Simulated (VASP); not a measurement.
# ThGe (Fm-3m) in VASP: further runs, part 2 of 2

VASP 6.6.1.

### 4 Single point, r2SCAN

INCAR

```
SYSTEM = ThGe
PREC = Accurate
ENCUT = 250
EDIFF = 1E-6
ISMEAR = 0
SIGMA = 0.05
LREAL = .FALSE.
LASPH = .TRUE.
NELM = 100
ALGO = Normal
ISIF = 2
LWAVE = .FALSE.
LCHARG = .FALSE.
METAGGA = R2SCAN
LMIXTAU = .TRUE.
ADDGRID = .FALSE.
```

KPOINTS

```
Automatic mesh
0
G
  2 2 2
  0 0 0
```

POSCAR

```
ThGe
1.0
    0.0000000000      3.0230000000      3.0230000000
    3.0230000000      0.0000000000      3.0230000000
    3.0230000000      3.0230000000      0.0000000000
Th Ge
1 1
Direct
    0.5000000000      0.5000000000      0.5000000000
    0.0000000000      0.0000000000      0.0000000000
```

Potentials or basis: VASP PAW PBE potentials, release 64 (Th, Ge).

Run with:

```sh
cat potpaw_PBE.64/Th/POTCAR potpaw_PBE.64/Ge/POTCAR > POTCAR
mpirun -np 1 vasp_std > vasp.out
```

OUTCAR:

```text
SYSTEM = ThGe
   PREC = Accurate
   ENCUT = 250
   EDIFF = 1E-6
   ISMEAR = 0
   LREAL = .FALSE.
   LASPH = .TRUE.
   NELM = 100
   ISIF = 2
   METAGGA = R2SCAN

 Found      3 irreducible k-points:

 Following reciprocal coordinates:
            Coordinates               Weight
  0.000000  0.000000  0.000000      1.000000
  0.500000  0.000000  0.000000      4.000000
  0.500000  0.500000  0.000000      3.000000
   k-points           NKPTS =      3   k-points in BZ     NKDIM =      3   number of bands    NBANDS=     12
   number of dos      NEDOS =    301   number of ions     NIONS =      2
   total plane-waves  NPLWV =  13824
   dimension x,y,z NGX =    24 NGY =   24 NGZ =   24
   dimension x,y,z NGXF=    48 NGYF=   48 NGZF=   48
   ions per type =               1   1
   NGX,Y,Z   is equivalent  to a cutoff of   9.33,  9.33,  9.33 a.u.
   NGXF,Y,Z  is equivalent  to a cutoff of  18.67, 18.67, 18.67 a.u.
 SYSTEM =  ThGe
   PREC   = accura    normal or accurate (medium, high low for compatibility)
   ISTART =      0    job   : 0-new  1-cont  2-samecut
   ICHARG =      2    charge: 1-file 2-atom 10-const
   ISPIN  =      1    spin polarized calculation?
   LNONCOLLINEAR =      F non collinear calculations
   LSORBIT =      F    spin-orbit coupling
   LASPH  =      T    aspherical Exc in radial PAW
   ENCUT  =  250.0 eV  18.37 Ry    4.29 a.u.   5.51  5.51  5.51*2*pi/ulx,y,z
   NELM   =    100;   NELMIN=  2; NELMDL= -5     # of ELM steps
[... 69 lines left out ...]
     11       6.7305      0.00000
     12       7.7062      0.00000
[... 16 lines left out ...]
 k-point     3 :       0.5000    0.5000    0.0000
  band No.  band energies     occupation
      1     -34.7908      2.00000
      2     -12.6722      2.00000
      3     -12.3385      2.00000
      4     -12.3384      2.00000
      5      -2.8543      2.00000
      6       4.6116      2.00000
      7       4.8746      2.00000
      8       5.7063      1.80129
      9       5.7063      1.80128
     10       8.3084      0.00000
     11       8.4671      0.00000
     12       8.5937      0.00000

------------------------ aborting loop because EDIFF is reached ----------------------------------------

  FORCE on cell =-STRESS in cart. coord.  units (eV):
  Direction    XX          YY          ZZ          XY          YZ          ZX
  --------------------------------------------------------------------------------------
  -------------------------------------------------------------------------------------
  Total        1.2132090      1.2132090      1.2132090      0.0000000      0.0000000     -0.0000000
  in kB       35.1804809     35.1804809     35.1804809      0.0000000      0.0000000     -0.0000000
  external PRESSURE =      35.1804809 kB  Pullay stress =       0.0000000 kB

 VOLUME and BASIS-vectors are now :
 -----------------------------------------------------------------------------
  energy-cutoff  :      250.00
  volume of cell :       55.25
      direct lattice vectors                 reciprocal lattice vectors
     0.000000000  3.023000000  3.023000000    -0.165398611  0.165398611  0.165398611
     3.023000000  0.000000000  3.023000000     0.165398611 -0.165398611  0.165398611
     3.023000000  3.023000000  0.000000000     0.165398611  0.165398611 -0.165398611

 POSITION                                       TOTAL-FORCE (eV/Angst)
 -----------------------------------------------------------------------------------
      3.02300      3.02300      3.02300         0.000000     -0.000000     -0.000000
      0.00000      0.00000      0.00000        -0.000000      0.000000      0.000000
 -----------------------------------------------------------------------------------
    total drift:                               -0.000000     -0.000000      0.000000

  FREE ENERGIE OF THE ION-ELECTRON SYSTEM (eV)
  ---------------------------------------------------
  free  energy   TOTEN  =       -88.3267315389 eV

  energy  without entropy=      -88.3100732671  energy(sigma->0) =      -88.31840240
```

OSZICAR:

```text
N       E                     dE             d eps       ncg     rms          rms(c)
DAV:   1     0.749421731920E+01    0.74942E+01   -0.46504E+03    72   0.704E+02
DAV:   2    -0.859237167753E+02   -0.93418E+02   -0.91197E+02    96   0.224E+02
DAV:   3    -0.924577841426E+02   -0.65341E+01   -0.63056E+01   108   0.587E+01
[... 16 lines left out ...]
DAV:  20    -0.883267340011E+02   -0.30089E-05   -0.23016E-07    48   0.368E-03    0.856E-03
DAV:  21    -0.883267293629E+02    0.46382E-05   -0.41631E-07    40   0.491E-03    0.573E-03
DAV:  22    -0.883267348316E+02   -0.54687E-05   -0.19247E-07    48   0.386E-03    0.159E-03
DAV:  23    -0.883267320739E+02    0.27577E-05   -0.81506E-08    48   0.242E-03    0.522E-04
DAV:  24    -0.883267315389E+02    0.53500E-06   -0.38997E-08    40   0.155E-03
   1 F= -.88326732E+02 E0= -.88318402E+02  d E =-.166583E-01
```

stdout:

```text
POSCAR found type information on POSCAR ThGe
 POSCAR found :  2 types and       2 ions
 scaLAPACK will be used
 -----------------------------------------------------------------------------
|                                                                             |
|                                                                             |
|     You enforced a specific xc type in the INCAR file but a different       |
|     I HOPE YOU KNOW WHAT YOU ARE DOING!                                     |
|                                                                             |
 -----------------------------------------------------------------------------

 LDA part: xc-table for (None), standard interpolation
 POSCAR, INCAR and KPOINTS ok, starting setup
 FFT: planning ... GRIDC
 FFT: planning ... GRID_SOFT
 FFT: planning ... GRID
 WAVECAR not read
 entering main loop
```

It took 16 s on 1 thread of Intel Xeon 6975P-C (Granite Rapids), shared host; peak memory 0.14 GiB.

These settings aren't checked as converged: the numbers below hold their error.

Results:

| Property | Result |
| --- | --- |
| Free energy | -88.3267 eV |
| Band gap on the k mesh | none (metal or under the smearing width) |

Caveat: the k mesh is coarse (spacing up to 0.90 Å⁻¹), so the values aren't converged; the cutoff is under 1.25 times the usual one of these potentials, so pressure, stress and relaxed cells hold a basis-set (Pulay) error; the PAW data sets were made with another functional, which shifts forces and pressure a little; spin-orbit coupling is left out, which moves the levels of the heavy elements.

### 5 Single point, r2SCAN

INCAR is that of step 4.

KPOINTS is that of step 4.

POSCAR

```
ThGe
1.0
    0.0000000000      3.0230000000      3.0230000000
    3.0230000000      0.0000000000      3.0230000000
    3.0230000000      3.0230000000      0.0000000000
Th Ge
1 1
Direct
    0.4950110000      0.4778520000      0.5235320000
    0.0031230000     -0.0362050000      0.0272570000
```

Potentials or basis: VASP PAW PBE potentials, release 64 (Th, Ge).

Run with:

```sh
cat potpaw_PBE.64/Th/POTCAR potpaw_PBE.64/Ge/POTCAR > POTCAR
mpirun -np 1 vasp_std > vasp.out
```

OUTCAR:

```text
SYSTEM = ThGe
   PREC = Accurate
   ENCUT = 250
   EDIFF = 1E-6
   ISMEAR = 0
   LREAL = .FALSE.
   LASPH = .TRUE.
   NELM = 100
   ISIF = 2
   METAGGA = R2SCAN

 Found      8 irreducible k-points:

 Following reciprocal coordinates:
            Coordinates               Weight
  0.000000  0.000000  0.000000      1.000000
  0.500000  0.000000  0.000000      1.000000
  0.000000  0.500000  0.000000      1.000000
  0.000000  0.000000  0.500000      1.000000
  0.500000  0.500000  0.500000      1.000000
  0.500000  0.500000  0.000000      1.000000
   k-points           NKPTS =      8   k-points in BZ     NKDIM =      8   number of bands    NBANDS=     12
   number of dos      NEDOS =    301   number of ions     NIONS =      2
   total plane-waves  NPLWV =  13824
   dimension x,y,z NGX =    24 NGY =   24 NGZ =   24
   dimension x,y,z NGXF=    48 NGYF=   48 NGZF=   48
   ions per type =               1   1
   NGX,Y,Z   is equivalent  to a cutoff of   9.33,  9.33,  9.33 a.u.
   NGXF,Y,Z  is equivalent  to a cutoff of  18.67, 18.67, 18.67 a.u.
 SYSTEM =  ThGe
   PREC   = accura    normal or accurate (medium, high low for compatibility)
   ISTART =      0    job   : 0-new  1-cont  2-samecut
   ICHARG =      2    charge: 1-file 2-atom 10-const
   ISPIN  =      1    spin polarized calculation?
   LNONCOLLINEAR =      F non collinear calculations
   LSORBIT =      F    spin-orbit coupling
[... 72 lines left out ...]
     11       6.7551      0.00000
     12       7.7093      0.00000
[... 61 lines left out ...]
 k-point     6 :       0.5000    0.5000    0.0000
  band No.  band energies     occupation
      1     -34.7727      2.00000
      2     -12.6574      2.00000
      3     -12.3304      2.00000
      4     -12.3244      2.00000
      5      -2.8523      2.00000
      6       4.5897      2.00000
      7       4.8801      2.00000
      8       5.7127      1.77064
      9       5.7338      1.45649
     10       8.3297      0.00000
     11       8.4830      0.00000
     12       8.6097      0.00000

 [... further k-points ...]

------------------------ aborting loop because EDIFF is reached ----------------------------------------

  FORCE on cell =-STRESS in cart. coord.  units (eV):
  Direction    XX          YY          ZZ          XY          YZ          ZX
  --------------------------------------------------------------------------------------
  -------------------------------------------------------------------------------------
  Total        1.1177235      1.1512188      1.0565811      0.0439895      0.0221535     -0.0168670
  in kB       32.4116045     33.3828960     30.6386034      1.2756020      0.6424052     -0.4891059
  external PRESSURE =      32.1443680 kB  Pullay stress =       0.0000000 kB

 VOLUME and BASIS-vectors are now :
 -----------------------------------------------------------------------------
  energy-cutoff  :      250.00
  volume of cell :       55.25
      direct lattice vectors                 reciprocal lattice vectors
     0.000000000  3.023000000  3.023000000    -0.165398611  0.165398611  0.165398611
     3.023000000  0.000000000  3.023000000     0.165398611 -0.165398611  0.165398611
     3.023000000  3.023000000  0.000000000     0.165398611  0.165398611 -0.165398611

 POSITION                                       TOTAL-FORCE (eV/Angst)
 -----------------------------------------------------------------------------------
      3.02718      3.07906      2.94096        -0.193682      0.219152     -0.115026
      2.99595      0.09184      2.92299         0.193682     -0.219152      0.115026
 -----------------------------------------------------------------------------------
    total drift:                                0.000122     -0.000153     -0.000397

  FREE ENERGIE OF THE ION-ELECTRON SYSTEM (eV)
  ---------------------------------------------------
  free  energy   TOTEN  =       -88.3170769799 eV

  energy  without entropy=      -88.2945396946  energy(sigma->0) =      -88.30580834
```

OSZICAR:

```text
N       E                     dE             d eps       ncg     rms          rms(c)
DAV:   1     0.588948436521E+01    0.58895E+01   -0.46763E+03   192   0.714E+02
DAV:   2    -0.873790056295E+02   -0.93268E+02   -0.90434E+02   264   0.217E+02
DAV:   3    -0.923493990788E+02   -0.49704E+01   -0.47679E+01   248   0.517E+01
DAV:   4    -0.926182438290E+02   -0.26884E+00   -0.26649E+00   328   0.105E+01
DAV:   5    -0.926217168781E+02   -0.34730E-02   -0.34630E-02   268   0.105E+00    0.348E+01
DAV:   6    -0.880515380236E+02    0.45702E+01   -0.36993E+00   260   0.113E+01    0.266E+01
DAV:   7    -0.884442123713E+02   -0.39267E+00   -0.50261E+00   288   0.150E+01    0.280E+00
DAV:   8    -0.880525790205E+02    0.39163E+00   -0.45096E+00   256   0.142E+01    0.872E+00
DAV:   9    -0.883072613782E+02   -0.25468E+00   -0.56704E-01   216   0.565E+00    0.303E+00
DAV:  10    -0.882854742877E+02    0.21787E-01   -0.85816E-02   264   0.224E+00    0.158E+00
DAV:  11    -0.883149759120E+02   -0.29502E-01   -0.30228E-02   232   0.135E+00    0.538E-01
DAV:  12    -0.883168799315E+02   -0.19040E-02   -0.74980E-03   288   0.611E-01    0.197E-01
DAV:  13    -0.883169421256E+02   -0.62194E-04   -0.14077E-03   284   0.304E-01    0.539E-01
DAV:  14    -0.883170369808E+02   -0.94855E-04   -0.74099E-04   276   0.198E-01    0.826E-02
DAV:  15    -0.883168260487E+02    0.21093E-03   -0.20288E-04   252   0.103E-01    0.128E-01
DAV:  16    -0.883170358857E+02   -0.20984E-03   -0.11023E-04   252   0.869E-02    0.426E-02
DAV:  17    -0.883170762760E+02   -0.40390E-04   -0.51812E-05   280   0.512E-02    0.152E-02
DAV:  18    -0.883170769799E+02   -0.70390E-06   -0.23676E-06   256   0.125E-02
   1 F= -.88317077E+02 E0= -.88305808E+02  d E =-.225373E-01
```

Run time: 14 s. Hardware: 1 thread of Intel Xeon 6975P-C (Granite Rapids), shared host; peak memory 0.14 GiB.

The run converged, but some of its settings lie outside the range that counts as converged, so its numbers aren't taken as properties of the crystal.

What came out:

- Free energy: -88.3171 eV
- Largest force: 0.314 eV/Å
- Band gap on the k mesh: none (metal or under the smearing width)

Caveat: the k mesh is coarse (spacing up to 0.90 Å⁻¹), so the values aren't converged; the cutoff is under 1.25 times the usual one of these potentials, so pressure, stress and relaxed cells hold a basis-set (Pulay) error; the PAW data sets were made with another functional, which shifts forces and pressure a little; spin-orbit coupling is left out, which moves the levels of the heavy elements.

### 6 Single point, r2SCAN

INCAR: that of step 5 with these lines changed.

```diff
@@ -2,3 +2,3 @@
 PREC = Accurate
-ENCUT = 250
+ENCUT = 300
 EDIFF = 1E-6
```

KPOINTS is that of step 5.

POSCAR

```
ThGe
1.0
    0.0000000000      3.0230000000      3.0230000000
    3.0230000000      0.0000000000      3.0230000000
    3.0230000000      3.0230000000      0.0000000000
Th Ge
1 1
Direct
    0.5000000000      0.5000000000      0.5000000000
    0.0000000000      0.0000000000      0.0000000000
```

Potentials or basis: VASP PAW PBE potentials, release 64 (Th, Ge).

Run with:

```sh
cat potpaw_PBE.64/Th/POTCAR potpaw_PBE.64/Ge/POTCAR > POTCAR
mpirun -np 1 vasp_std > vasp.out
```

It took 14 s on 1 thread of Intel Xeon 6975P-C (Granite Rapids), shared host; peak memory 0.15 GiB.

The run converged, but some of its settings lie outside the range that counts as converged, so its numbers aren't taken as properties of the crystal.

What came out:

| Quantity | Value |
| --- | --- |
| Free energy | -88.3271 eV |
| Pressure | 3.5 GPa |
| Band gap on the k mesh | none (metal or under the smearing width) |

Caveat: the k mesh is coarse (spacing up to 0.90 Å⁻¹), so the values aren't converged; the cutoff is under 1.25 times the usual one of these potentials, so pressure, stress and relaxed cells hold a basis-set (Pulay) error; the PAW data sets were made with another functional, which shifts forces and pressure a little; spin-orbit coupling is left out, which moves the levels of the heavy elements.
